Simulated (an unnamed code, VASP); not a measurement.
# Fe (Iron-alpha): VASP beside the unnamed code

Aim: how closely do two programs agree when they are given the same cell, functional and k mesh? The cell comes out of the VASP series on this material, whose earlier steps may have relaxed, scaled or displaced it; both programs get it as it stands.

Method: plane waves, with VASP 6.6.1 beside it; relaxation of cell and atoms at PBEsol and zone-centre phonons at PBEsol, in the unnamed code.

**1. Starting point**

The structure is cubic, space group Im-3m (No. 229). Conventional cell: a = 2.783 Å, b = 2.783 Å, c = 2.783 Å, α = 90.00°, β = 90.00°, γ = 90.00°. Nearest to Fe lie 8 Fe at 2.41 Å.

Structure file:

```cif
data_structure
_symmetry_space_group_name_H-M 'Im-3m'
_symmetry_Int_Tables_number 229
_cell_length_a 2.7826
_cell_length_b 2.7826
_cell_length_c 2.7826
_cell_angle_alpha 90.000
_cell_angle_beta 90.000
_cell_angle_gamma 90.000
_cell_volume 21.55
loop_
_atom_site_label
_atom_site_type_symbol
_atom_site_symmetry_multiplicity
_atom_site_Wyckoff_symbol
_atom_site_fract_x
_atom_site_fract_y
_atom_site_fract_z
_atom_site_occupancy
Fe1 Fe 2 a 0.00000 0.00000 0.00000 1
```

**2. VASP: relaxation of cell and atoms, PBEsol**

The relaxed volume is the usual yardstick between codes: its relative difference is about their pressure difference at one cell divided by the bulk modulus.

Lines of VASP's logs that name or quote its potential files are left out.

INCAR

```
SYSTEM = Fe
PREC = Accurate
ENCUT = 400
EDIFF = 1E-06
NELM = 100
ISMEAR = 1
SIGMA = 0.2
LREAL = .FALSE.
ALGO = Normal
GGA = PS
NBANDS = 12
ISPIN = 2
MAGMOM = 2.24
LASPH = .TRUE.
LMAXMIX = 4
LORBIT = 11
LWAVE = .FALSE.
LCHARG = .FALSE.
KPAR = 4
IBRION = 2
NSW = 60
ISIF = 3
EDIFFG = -0.01
```

POSCAR

```
Fe
1.0
   -1.3912983545      1.3912983545      1.3912983545
    1.3912983545     -1.3912983545      1.3912983545
    1.3912983545      1.3912983545     -1.3912983545
Fe
1
Direct
    0.0000000000      0.0000000000      0.0000000000
```

KPOINTS

```
Automatic mesh
0
Gamma
13 13 13
0 0 0
```

Potentials, in the order of the species: Fe (PBE family, release 64).

Command:

```console
mpirun -np 4 vasp_std
```

Numbers of over 12 decimals in the logs are rounded to 6 here.

What it wrote:

```text
[banner, memory and clock lines left out]
running    4 mpi-ranks, on    1 nodes
 distrk:  each k-point on    1 cores,    4 groups
 distr:  one band on    1 cores,    1 groups

 POSCAR found type information on POSCAR Fe
 POSCAR found :  1 types and       1 ions
|                                                                             |
|               ----> ADVICE to this user running VASP <----                  |
|                                                                             |
|     You enforced a specific xc type in the INCAR file but a different       |
|     [... a line on the potential file left out ...]
|     I HOPE YOU KNOW WHAT YOU ARE DOING!                                     |
|                                                                             |

 LDA part: xc-table for (Slater+PW92), standard interpolation
 POSCAR, INCAR and KPOINTS ok, starting setup
 FFT: planning ... GRIDC
 FFT: planning ... GRID_SOFT
 FFT: planning ... GRID
 WAVECAR not read
 entering main loop
       N       E                     dE             d eps       ncg     rms          rms(c)
DAV:   1     0.154151881256E+02    0.15415E+02   -0.33475E+03  4444   0.674E+02
DAV:   2    -0.957123796307E+01   -0.24986E+02   -0.22981E+02  4248   0.119E+02
DAV:   3    -0.101301015813E+02   -0.55886E+00   -0.55747E+00  4700   0.204E+01
DAV:   4    -0.101318665005E+02   -0.17649E-02   -0.17648E-02  4504   0.104E+00
DAV:   5    -0.101318765002E+02   -0.99997E-05   -0.10000E-04  4648   0.809E-02    0.127E+01
DAV:   6    -0.899126896732E+01    0.11406E+01   -0.10925E+01  4516   0.444E+01    0.501E+00
DAV:   7    -0.893738691435E+01    0.53882E-01   -0.57104E-01  4664   0.985E+00    0.323E+00
DAV:   8    -0.892812627087E+01    0.92606E-02   -0.50869E-03  4816   0.475E-01    0.137E+00
DAV:   9    -0.891971600733E+01    0.84103E-02   -0.48041E-03  5312   0.388E-01    0.316E-01
DAV:  10    -0.891949472114E+01    0.22129E-03   -0.52667E-04  4544   0.231E-01    0.815E-02
DAV:  11    -0.891949521669E+01   -0.49555E-06   -0.48506E-05  4532   0.795E-02    0.255E-02
DAV:  12    -0.891949693668E+01   -0.17200E-05   -0.22622E-06  4412   0.204E-02    0.947E-03
DAV:  13    -0.891949915698E+01   -0.22203E-05   -0.12579E-06  3424   0.140E-02    0.192E-03
DAV:  14    -0.891949891931E+01    0.23767E-06   -0.31968E-08  2096   0.184E-03
   1 F= -.89194989E+01 E0= -.89188249E+01  d E =-.891950E+01  mag=     2.0616
 curvature:   0.00 expect dE= 0.000E+00 dE for cont linesearch  0.000E+00
 trial: gam= 0.00000 g(F)=  0.166E-62 g(S)=  0.651E-04 ort = 0.000E+00 (trialstep = 0.100E+01)
 search vector abs. value=  0.651E-04
 bond charge predicted
       N       E                     dE             d eps       ncg     rms          rms(c)
DAV:   1    -0.892023579735E+01   -0.73664E-03   -0.13013E-02  4484   0.171E+00    0.263E-01
DAV:   2    -0.891957134921E+01    0.66445E-03   -0.64145E-03  4560   0.980E-01    0.225E-01
DAV:   3    -0.891950522412E+01    0.66125E-04   -0.38980E-04  4668   0.257E-01    0.850E-02
DAV:   4    -0.891949837063E+01    0.68535E-05   -0.42821E-06  4644   0.277E-02    0.190E-02
DAV:   5    -0.891949332053E+01    0.50501E-05   -0.70629E-06  4572   0.223E-02    0.311E-03
DAV:   6    -0.891949327135E+01    0.49187E-07   -0.23843E-07  2096   0.407E-03
   2 F= -.89194933E+01 E0= -.89188304E+01  d E =0.564796E-05  mag=     2.0577
 trial-energy change:    0.000006  1 .order    0.000006   -0.000065    0.000078
 step:   0.4552(harm=  0.4552)  dis= 0.00000  next Energy=    -8.919514 (dE=-0.148E-04)
 bond charge predicted
       N       E                     dE             d eps       ncg     rms          rms(c)
DAV:   1    -0.891973680572E+01   -0.24349E-03   -0.38730E-03  4476   0.934E-01    0.142E-01
DAV:   2    -0.891953672960E+01    0.20008E-03   -0.18832E-03  4556   0.528E-01    0.120E-01
DAV:   3    -0.891951947069E+01    0.17259E-04   -0.10766E-04  4660   0.135E-01    0.467E-02
DAV:   4    -0.891951698194E+01    0.24887E-05   -0.11073E-06  3772   0.140E-02    0.105E-02
DAV:   5    -0.891951431854E+01    0.26634E-05   -0.21470E-06  3848   0.112E-02    0.161E-03
DAV:   6    -0.891951445263E+01   -0.13409E-06   -0.58892E-08  2024   0.189E-03
   3 F= -.89195145E+01 E0= -.89188447E+01  d E =-.155333E-04  mag=     2.0598
 curvature:  -0.23 expect dE=-0.650E-07 dE for cont linesearch -0.650E-07
 trial: gam= 0.00000 g(F)=  0.685E-63 g(S)=  0.286E-06 ort =-0.431E-05 (trialstep = 0.891E+00)
 search vector abs. value=  0.286E-06
 reached required accuracy - stopping structural energy minimisation
```

Hardware: 4 MPI ranks of Intel Xeon Platinum 8488C (Sapphire Rapids), shared host.

OUTCAR, selected parts (step 2):

```text
ion  position               nearest neighbor table
   1  0.000  0.000  0.000-

  LATTYP: Found a body centered cubic cell.
 ALAT       =     2.7825967090

 Subroutine GETGRP returns: Found 48 space group operations
 (whereof 48 operations were pure point group operations)

The static configuration has the point symmetry O_h .

 Found     84 irreducible k-points:

   k-points           NKPTS =     84   k-points in BZ     NKDIM =     84   number of bands    NBANDS=     12

   dimension x,y,z NGX =    16 NGY =   16 NGZ =   16
   dimension x,y,z NGXF=    32 NGYF=   32 NGZF=   32

   ENCUT  =  400.0 eV  29.40 Ry    5.42 a.u.   3.93  3.93  3.93*2*pi/ulx,y,z

   NELECT =       8.0000    total number of electrons

 k-points in reciprocal lattice and weights: Automatic mesh
   0.00000000  0.00000000  0.00000000       0.000
   0.07692308  0.00000000  0.00000000       0.005
   0.15384615  0.00000000  0.00000000       0.005
   0.23076923  0.00000000  0.00000000       0.005
   0.30769231  0.00000000  0.00000000       0.005
   0.38461538  0.00000000  0.00000000       0.005
   0.46153846  0.00000000  0.00000000       0.005
   0.07692308  0.07692308  0.00000000       0.011
   0.15384615  0.07692308 -0.00000000       0.022
[...]
-0.46153846 -0.46153846  0.38461538       0.004
  -0.46153846  0.46153846  0.46153846       0.003

 average (electrostatic) potential at core
       1 -42.6943

 E-fermi :   6.3021

 spin component 1
 k-point     1 :       0.0000    0.0000    0.0000
  band No.  band energies     occupation
    ...
      2       3.8492      1.00000
      3       3.8492      1.00000
      4       3.8492      1.00000
      5       5.2139      1.00000
      6       5.2139      1.00000
      7      31.7105      0.00000
      8      31.7105      0.00000
      9      31.7105      0.00000
     10      37.1769      0.00000
     11      37.1769      0.00000
    ...

 k-point     2 :       0.0769    0.0000    0.0000
  band No.  band energies     occupation
    ...
      2       3.7758      1.00000
      3       3.8416      1.00000
      4       3.9926      1.00000
      5       5.1423      1.00000
      6       5.2203      1.00000
      7      30.2274      0.00000
      8      31.3552      0.00000
      9      31.5789      0.00000
     10      36.4376      0.00000
     11      37.2164      0.00000
    ...

 k-point     3 :       0.1538    0.0000    0.0000
  band No.  band energies     occupation
    ...
      2       3.5761      1.00000
      3       3.7821      1.00000
      4       4.4016      1.00000
      5       5.0192      1.00000
      6       5.2410      1.00000
      7      27.1196      0.00000
      8      30.1089      0.00000
      9      31.2843      0.00000
     10      34.4840      0.00000
     11      35.8080      0.00000
    ...

 k-point     4 :       0.2308    0.0000    0.0000
  band No.  band energies     occupation
    ...
      2       3.3028      1.00000
      3       3.6842      1.00000
      4       5.0090      1.00000
      5       5.0140      1.00000
      6       5.2796      1.00000
      7      23.5262      0.00000
      8      28.4016      0.00000
      9      30.9792      0.00000
     10      31.9814      0.00000
     11      34.9171      0.00000
    ...

 k-point     5 :       0.3077    0.0000    0.0000
  band No.  band energies     occupation
    ...
      2       3.0230      1.00000
      3       3.9198      1.00000
      4       5.1277      1.00000
      5       5.3336      1.00000
      6       5.7183      1.00015
      7      19.9375      0.00000
      8      26.8323      0.00000
      9      29.8425      0.00000
     10      30.7385      0.00000
     11      34.5590      0.00000
    ...

 k-point     6 :       0.3846    0.0000    0.0000
  band No.  band energies     occupation
      1       0.9468      1.00000
      2       2.7986      1.00000
      3       4.8955      1.00000
      4       5.3790      1.00000
      5       5.3891      1.00000
      6       6.3557      0.28166
      7      16.7051      0.00000
      8      25.6783      0.00000
      9      28.2416      0.00000
     10      30.5808      0.00000
    ...

  Total        0.0014048      0.0014048      0.0014048      0.0000000     -0.0000000      0.0000000
  in kB        0.2092211      0.2092211      0.2092211      0.0000000     -0.0000000      0.0000000
  external PRESSURE =       0.2092211 kB  Pullay stress =       0.0000000 kB

  energy-cutoff  :      400.00
  volume of cell :       10.76
      direct lattice vectors                 reciprocal lattice vectors
    -1.390650536  1.390650536  1.390650536     0.000000000  0.359543959  0.359543959
     1.390650536 -1.390650536  1.390650536     0.359543959  0.000000000  0.359543959
     1.390650536  1.390650536 -1.390650536     0.359543959  0.359543959  0.000000000

 POSITION                                       TOTAL-FORCE (eV/Angst)
 -----------------------------------------------------------------------------------
      0.00000      0.00000      0.00000        -0.000000     -0.000000      0.000000
 -----------------------------------------------------------------------------------
    total drift:                                0.000000     -0.000000      0.000000

  FREE ENERGIE OF THE ION-ELECTRON SYSTEM (eV)
  ---------------------------------------------------
  free  energy   TOTEN  =        -8.9195144526 eV

  energy  without entropy=       -8.9175051763  energy(sigma->0) =       -8.91884469

 reached required accuracy - stopping structural energy minimisation

 total charge
# of ion       s       p       d       tot
------------------------------------------
    1        0.514   0.595   6.283   7.392

 magnetization (x)
# of ion       s       p       d       tot
------------------------------------------
    1       -0.013  -0.051   2.105   2.041

[... 6 further parts left out ...]
```

[end of part 1 of 2]

[Lines on the potential files, build, host, timing and source positions are cut from VASP's logs without a mark.]

[Logs are printed without paths, hosts, clocks, repeated set-up lines and the standing remarks that a program may print on its own settings, such as how far it seeks lower states.]

[Hosts, paths, dates, database ids (printed as entryN), source tags and the programs' standing remarks are cut or masked in the printed files.]
